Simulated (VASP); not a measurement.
# SeO2 (P4_2/mbc) in VASP: electric field gradients with r2SCAN

Aim: the electric field gradients of SeO2 with r2SCAN.

Program: VASP 6.6.1. These are calculated values, not measurements. Logs are shortened: lines on timing, memory, paths and dates and some standing lists are left out, and cuts for length are marked.

## 1. The cell of the first run

It takes space group P4_2/mbc (No. 135, tetragonal). Conventional cell: a = 8.372 Å, b = 8.372 Å, c = 5.083 Å, α = 90.00°, β = 90.00°, γ = 90.00°. Se (site symmetry m) has 3 O at 1.64 to 1.81 Å within 2.2 Å. Within 2.2 Å of O (site symmetry m) lie 1 Se at 1.64 Å. O (site symmetry 2) has 2 Se at 1.81 Å within 2.4 Å.

## 2. Electric field gradients, r2SCAN

Input file POSCAR:

```
SeO2
1.0
    8.3718599900      0.0000000000      0.0000000000
    0.0000000000      8.3718599900      0.0000000000
    0.0000000000      0.0000000000      5.0825969400
Se O
8 16
Direct
    0.2925944000      0.3646450000      0.5000000000
    0.7074056000      0.6353550000      0.5000000000
    0.3646450000      0.7074056000      0.0000000000
    0.6353550000      0.2925944000      0.0000000000
    0.8646450000      0.7925944000      0.0000000000
    0.2074056000      0.8646450000      0.5000000000
    0.7925944000      0.1353550000      0.5000000000
    0.1353550000      0.2074056000      0.0000000000
    0.3262315400      0.5572356000      0.5000000000
    0.6737684600      0.4427644000      0.5000000000
    0.5572356000      0.6737684600      0.0000000000
    0.4427644000      0.3262315400      0.0000000000
    0.0572356000      0.8262315400      0.0000000000
    0.1737684600      0.0572356000      0.5000000000
    0.8262315400      0.9427644000      0.5000000000
    0.9427644000      0.1737684600      0.0000000000
    0.1390892600      0.3609107400      0.2500000000
    0.6390892600      0.1390892600      0.7500000000
    0.3609107400      0.8609107400      0.7500000000
    0.8609107400      0.6390892600      0.2500000000
    0.8609107400      0.6390892600      0.7500000000
    0.3609107400      0.8609107400      0.2500000000
    0.6390892600      0.1390892600      0.2500000000
    0.1390892600      0.3609107400      0.7500000000
```

Input file INCAR.step1:

```
  PREC = Accurate
  ENCUT = 520
  ISMEAR = -1
  SIGMA = 0.02
  LREAL = Auto
  LASPH = T
  NELM = 100
  NBANDS = 90
  GGA = PE
  ALGO = Normal
  EDIFF = 1E-4
  LWAVE = T
  LCHARG = F
  LUSENCCL = F
```

Input file INCAR.step2:

```
  PREC = Accurate
  ENCUT = 520
  EDIFF = 1E-8
  ISMEAR = -1
  SIGMA = 0.02
  LREAL = Auto
  LASPH = T
  NELM = 100
  ALGO = Normal
  ISIF = 2
  LWAVE = F
  LCHARG = F
  METAGGA = R2SCAN
  LMIXTAU = T
  LEFG = T
  NBANDS = 90
  ISTART = 1
  LUSENCCL = F
```

Input file KPOINTS:

```
Automatic mesh
0
Gamma
  3 3 5
```

Potentials or basis: VASP PAW PBE potentials, release 64 (Se, O).

Run with:

```console
cat potpaw_PBE.64/Se/POTCAR potpaw_PBE.64/O/POTCAR > POTCAR
cp INCAR.step1 INCAR
mpirun -np 1 vasp_std > vasp.out
cp INCAR.step2 INCAR
mpirun -np 1 vasp_std > vasp.out
```

OUTCAR:

```text
PREC = Accurate
   ENCUT = 520
   EDIFF = 1E-8
   ISMEAR = -1
   LREAL = Auto
   LASPH = T
   NELM = 100
   ISIF = 2
   METAGGA = R2SCAN
   ISTART = 1

 ion  position               nearest neighbor table
   1  0.293  0.365  0.500-   9 1.64  17 1.81  24 1.81
   2  0.707  0.635  0.500-  10 1.64  20 1.81  21 1.81
   3  0.365  0.707  0.000-  11 1.64  19 1.81  22 1.81
   4  0.635  0.293  0.000-  12 1.64  18 1.81  23 1.81
   5  0.865  0.793  0.000-  13 1.64  20 1.81  21 1.81
   6  0.207  0.865  0.500-  14 1.64  19 1.81  22 1.81
   7  0.793  0.135  0.500-  15 1.64  18 1.81  23 1.81
   8  0.135  0.207  0.000-  16 1.64  17 1.81  24 1.81
   9  0.326  0.557  0.500-   1 1.64
  10  0.674  0.443  0.500-   2 1.64
  11  0.557  0.674  0.000-   3 1.64
  12  0.443  0.326  0.000-   4 1.64
  13  0.057  0.826  0.000-   5 1.64
  14  0.174  0.057  0.500-   6 1.64
  15  0.826  0.943  0.500-   7 1.64
  16  0.943  0.174  0.000-   8 1.64
  17  0.139  0.361  0.250-   1 1.81   8 1.81
  18  0.639  0.139  0.750-   4 1.81   7 1.81
  19  0.361  0.861  0.750-   3 1.81   6 1.81
  20  0.861  0.639  0.250-   2 1.81   5 1.81
  21  0.861  0.639  0.750-   2 1.81   5 1.81
  22  0.361  0.861  0.250-   3 1.81   6 1.81
  23  0.639  0.139  0.250-   4 1.81   7 1.81
  24  0.139  0.361  0.750-   1 1.81   8 1.81

  LATTYP: Found a simple tetragonal cell.
 ALAT       =     8.3718599900
 C/A-ratio  =     0.6071048663

  Lattice vectors:

 A1 = (   8.3718599900,   0.0000000000,   0.0000000000)
 A2 = (   0.0000000000,   8.3718599900,   0.0000000000)
 A3 = (   0.0000000000,   0.0000000000,   5.0825969400)

Analysis of symmetry for initial positions (statically):
=====================================================================
 Subroutine PRICEL returns:
 Original cell was already a primitive cell.

 Routine SETGRP: Setting up the symmetry group for a
 simple tetragonal supercell.

 Subroutine GETGRP returns: Found 16 space group operations
 (whereof  4 operations were pure point group operations)
 out of a pool of 16 trial point group operations.

The static configuration has the point symmetry C_2h.
 The point group associated with its full space group is D_4h.

Analysis of symmetry for dynamics (positions and initial velocities):
=====================================================================
 Subroutine PRICEL returns:
 Original cell was already a primitive cell.

 Routine SETGRP: Setting up the symmetry group for a
 simple tetragonal supercell.

 Subroutine GETGRP returns: Found 16 space group operations
 (whereof  4 operations were pure point group operations)
 out of a pool of 16 trial point group operations.

The dynamic configuration has the point symmetry C_2h.
 The point group associated with its full space group is D_4h.

 Subroutine INISYM returns: Found 16 space group operations
 (whereof  4 operations are pure point group operations),
 and found     1 'primitive' translations

----------------------------------------------------------------------------------------

                                     Primitive cell

  volume of cell :     356.2293

  direct lattice vectors                    reciprocal lattice vectors
     8.371859990  0.000000000  0.000000000     0.119447769  0.000000000  0.000000000
     0.000000000  8.371859990  0.000000000     0.000000000  0.119447769  0.000000000
     0.000000000  0.000000000  5.082596940     0.000000000  0.000000000  0.196749813

  length of vectors
     8.371859990  8.371859990  5.082596940     0.119447769  0.119447769  0.196749813

  position of ions in fractional coordinates (direct lattice)
     0.292594400  0.364645000  0.500000000
     0.707405600  0.635355000  0.500000000
     0.364645000  0.707405600  0.000000000
     0.635355000  0.292594400  0.000000000
     0.864645000  0.792594400  0.000000000
     0.207405600  0.864645000  0.500000000
[... 16 lines left out ...]
     0.639089260  0.139089260  0.250000000
     0.139089260  0.360910740  0.750000000

[... 86 lines left out ...]
   IBRION =     -1    ionic relax: 0-MD 1-quasi-New 2-CG
   NFREE  =      0    steps in history (QN), initial steepest desc. (CG)
   ISIF   =      2    stress and relaxation
   ISYM   =      2    0-nonsym 1-usesym 2-fastsym
   POTIM  = 0.5000    time-step for ionic-motion
   TEBEG  =    0.0;   TEEND  =   0.0 temperature during run
   PSTRESS=    0.0 pullay stress
   NELECT =     144.0000    total number of electrons
   NUPDOWN=      -1.0000    fix difference up-down
   EMIN   =  10.00;   EMAX   =-10.00  energy-range for DOS
   EFERMI =   0.00;   METHOD = LEGACY
   ISMEAR =    -1;   SIGMA  =   0.02  broadening in eV -4-tet -1-fermi 0-gaus
   EFERMI_NEDOS =   21; number of points for ismear=-14 and -15
   IALGO  =     38    algorithm
   IMIX   =      4    mixing-type and parameters
     AMIX     =   0.40;   BMIX     =  1.00
     AMIX_MAG =   1.60;   BMIX_MAG =  1.00
  volume/ion in A,a.u.               =      14.84       100.16
  Fermi-wavevector in a.u.,A,eV,Ry     =   1.210466  2.287448 19.935625  1.465227
  Thomas-Fermi vector in A             =   2.346011
   LORBIT       =      0    0 simple, 1 ext, 2 COOP (PROOUT), +10 PAW based schemes
   METAGGA = R2SCAN    functional components
   LHFCALC =     F    Hartree Fock is set to
   AEXX    =    0.0000 exact exchange contribution
   IVDW    =     0    specifies the selected vdW correction
   LEPSILON=     F    determine dielectric tensor
   LRPA    =     F    only Hartree local field effects (RPA)
 non-spin polarized calculation
  energy-cutoff  :      520.00
  volume of cell :      356.23
 maximum number of plane-waves:      9637
 NGX is ok and might be reduce to    64
   NGX = 31   NGY = 31   NGZ = 19

 number of electron     144.0000034 magnetization

 Free energy of the ion-electron system (eV)
  ---------------------------------------------------
  ext. energy  EPLUGINS =         0.00000000
  ---------------------------------------------------
  free energy    TOTEN  =      -227.12931030 eV

  energy without entropy =     -227.12931030  energy(sigma->0) =     -227.12931030

 E-fermi :   1.1132     XC(G=0):  -9.8010

 val. band max:        0.6765406107   @ k =   0.0000   0.0000   0.4000
 cond. band min:       4.7249103204   @ k =   0.3333   0.3333   0.0000
 fundamental gap:      4.0483697097
 Fermi energy:         1.1131561567

 k-point     1 :       0.0000    0.0000    0.0000
  band No.  band energies     occupation
      1     -21.5642      2.00000
      2     -21.3526      2.00000
      3     -21.3526      2.00000
      4     -21.2179      2.00000
      5     -19.5692      2.00000
      6     -19.2931      2.00000
[... 772 lines left out ...]
     83       6.6209      0.00000
     84       6.8353      0.00000
 [bands above 84 left out]

------------------------ aborting loop because EDIFF is reached ----------------------------------------

  FORCE on cell =-STRESS in cart. coord.  units (eV):
  Direction    XX          YY          ZZ          XY          YZ          ZX
  --------------------------------------------------------------------------------------
  -------------------------------------------------------------------------------------
  Total        0.7685726      0.7685726      0.8189188      0.0000000      0.0000000      0.0000000
  in kB        3.4567334      3.4567334      3.6831704      0.0000000      0.0000000      0.0000000
  external PRESSURE =       3.5322124 kB  Pullay stress =       0.0000000 kB

 VOLUME and BASIS-vectors are now :
 -----------------------------------------------------------------------------
  energy-cutoff  :      520.00
  volume of cell :      356.23
      direct lattice vectors                 reciprocal lattice vectors
     8.371859990  0.000000000  0.000000000     0.119447769  0.000000000  0.000000000
     0.000000000  8.371859990  0.000000000     0.000000000  0.119447769  0.000000000
     0.000000000  0.000000000  5.082596940     0.000000000  0.000000000  0.196749813

 POSITION                                       TOTAL-FORCE (eV/Angst)
 -----------------------------------------------------------------------------------
      2.44956      3.05276      2.54130         0.032090     -0.040550      0.000000
      5.92230      5.31910      2.54130        -0.032090      0.040550      0.000000
      3.05276      5.92230      0.00000        -0.040550     -0.032090      0.000000
      5.31910      2.44956      0.00000         0.040550      0.032090      0.000000
      7.23869      6.63549      0.00000        -0.040550      0.032090      0.000000
      1.73637      7.23869      2.54130        -0.032090     -0.040550      0.000000
[... 16 lines left out ...]
      5.35037      1.16444      1.27065        -0.015605     -0.015605      0.000000
      1.16444      3.02149      3.81195        -0.015605      0.015605     -0.000000
 -----------------------------------------------------------------------------------
    total drift:                                0.000000      0.000000     -0.000000

  FREE ENERGIE OF THE ION-ELECTRON SYSTEM (eV)
  ---------------------------------------------------
  free  energy   TOTEN  =      -227.1293102954 eV

  energy  without entropy=     -227.1293102954  energy(sigma->0) =     -227.12931030

 Electric field gradients (V/A^2)
---------------------------------------------------------------------
 ion       V_xx      V_yy      V_zz      V_xy      V_xz      V_yz
---------------------------------------------------------------------
   1      30.412  -271.271   240.859   221.005    -0.000     0.000
   2      30.412  -271.271   240.859   221.005     0.000    -0.000
   3    -271.271    30.412   240.859  -221.005     0.000     0.000
   4    -271.271    30.412   240.859  -221.005    -0.000    -0.000
   5    -271.271    30.412   240.859   221.005    -0.000    -0.000
   6      30.412  -271.271   240.859  -221.005    -0.000    -0.000
[... 16 lines left out ...]
  23     -21.927   -21.927    43.854    21.533    99.938   -99.938
  24     -21.927   -21.927    43.854   -21.533   -99.938   -99.938
---------------------------------------------------------------------

 Electric field gradients after diagonalization (V/A^2)
 (convention: |V_zz| > |V_xx| > |V_yy|)
----------------------------------------------------------------------
 ion       V_xx      V_yy      V_zz     asymmetry (V_yy - V_xx)/ V_zz
----------------------------------------------------------------------
   1     240.859   147.145  -388.004       0.242
   2     240.859   147.145  -388.004       0.242
   3     240.859   147.145  -388.004       0.242
   4     240.859   147.145  -388.004       0.242
   5     240.859   147.145  -388.004       0.242
   6     240.859   147.145  -388.004       0.242
[... 16 lines left out ...]
  23    -147.726    -0.394   148.120       0.995
  24    -147.726    -0.394   148.120       0.995
----------------------------------------------------------------------

           NMR quadrupolar parameters

 Cq : quadrupolar parameter    Cq=e*Q*V_zz/h
 eta: asymmetry parameters     (V_yy - V_xx)/ V_zz
 Q  : nuclear electric quadrupole moment in mb (millibarn)
----------------------------------------------------------------------
 ion       Cq(MHz)       eta       Q (mb)
----------------------------------------------------------------------
   1      -0.938       0.242       1.000
   2      -0.938       0.242       1.000
   3      -0.938       0.242       1.000
   4      -0.938       0.242       1.000
   5      -0.938       0.242       1.000
   6      -0.938       0.242       1.000
[... 16 lines left out ...]
  23       0.358       0.995       1.000
  24       0.358       0.995       1.000
----------------------------------------------------------------------
```

Run time: 6.9 min. Hardware: 1 × NVIDIA H100 80GB with 1 thread of Intel Xeon Platinum 8481C at 2.70GHz (Sapphire Rapids), shared host; peak memory 1.5 GiB.

What came out:

- Free energy: -227.1293 eV
- Pressure: 0.4 GPa
- Largest force: 0.052 eV/Å
- Band gap on the k mesh: 4.05 eV (least direct gap 4.35 eV)
- Largest electric field gradient by atom: Se -388.0; O +139.1, +148.1 (each value once) V/Å²

Forces in eV/Å, atoms in the order of the input:
```
Se   0.032 -0.041  0.000
Se  -0.032  0.041  0.000
Se  -0.041 -0.032  0.000
Se   0.041  0.032  0.000
Se  -0.041  0.032  0.000
Se  -0.032 -0.041  0.000
Se   0.032  0.041  0.000
Se   0.041 -0.032  0.000
O    0.001  0.030  0.000
O   -0.001 -0.030  0.000
O    0.030 -0.001  0.000
O   -0.030  0.001  0.000
O    0.030  0.001  0.000
O   -0.001  0.030  0.000
O    0.001 -0.030  0.000
O   -0.030 -0.001  0.000
O   -0.016  0.016  0.000
O   -0.016 -0.016  0.000
O    0.016  0.016  0.000
O    0.016 -0.016  0.000
O    0.016 -0.016  0.000
O    0.016  0.016  0.000
O   -0.016 -0.016  0.000
O   -0.016  0.016  0.000
```

Electric field gradients, principal values (V/Å²):
| atom | least | middle | greatest (by size) |
| --- | --- | --- | --- |
| 1 Se | 147.145 | 240.859 | -388.004 |
| 2 Se | 147.145 | 240.859 | -388.004 |
| 3 Se | 147.145 | 240.859 | -388.004 |
| 4 Se | 147.145 | 240.859 | -388.004 |
| 5 Se | 147.145 | 240.859 | -388.004 |
| 6 Se | 147.145 | 240.859 | -388.004 |
| 7 Se | 147.145 | 240.859 | -388.004 |
| 8 Se | 147.145 | 240.859 | -388.004 |
| 9 O | -48.891 | -90.200 | 139.092 |
| 10 O | -48.891 | -90.200 | 139.092 |
| 11 O | -48.891 | -90.200 | 139.092 |
| 12 O | -48.891 | -90.200 | 139.092 |
| 13 O | -48.891 | -90.200 | 139.092 |
| 14 O | -48.891 | -90.200 | 139.092 |
| 15 O | -48.891 | -90.200 | 139.092 |
| 16 O | -48.891 | -90.200 | 139.092 |
| 17 O | -0.394 | -147.726 | 148.120 |
| 18 O | -0.394 | -147.726 | 148.120 |
| 19 O | -0.394 | -147.726 | 148.120 |
| 20 O | -0.394 | -147.726 | 148.120 |
| 21 O | -0.394 | -147.726 | 148.120 |
| 22 O | -0.394 | -147.726 | 148.120 |
| 23 O | -0.394 | -147.726 | 148.120 |
| 24 O | -0.394 | -147.726 | 148.120 |

Caveat: without QUAD_EFG the Cq values of the log hold for a quadrupole moment of 1 mb, not for the nuclei; the PAW data sets were made with another functional, which shifts forces and pressure a little.
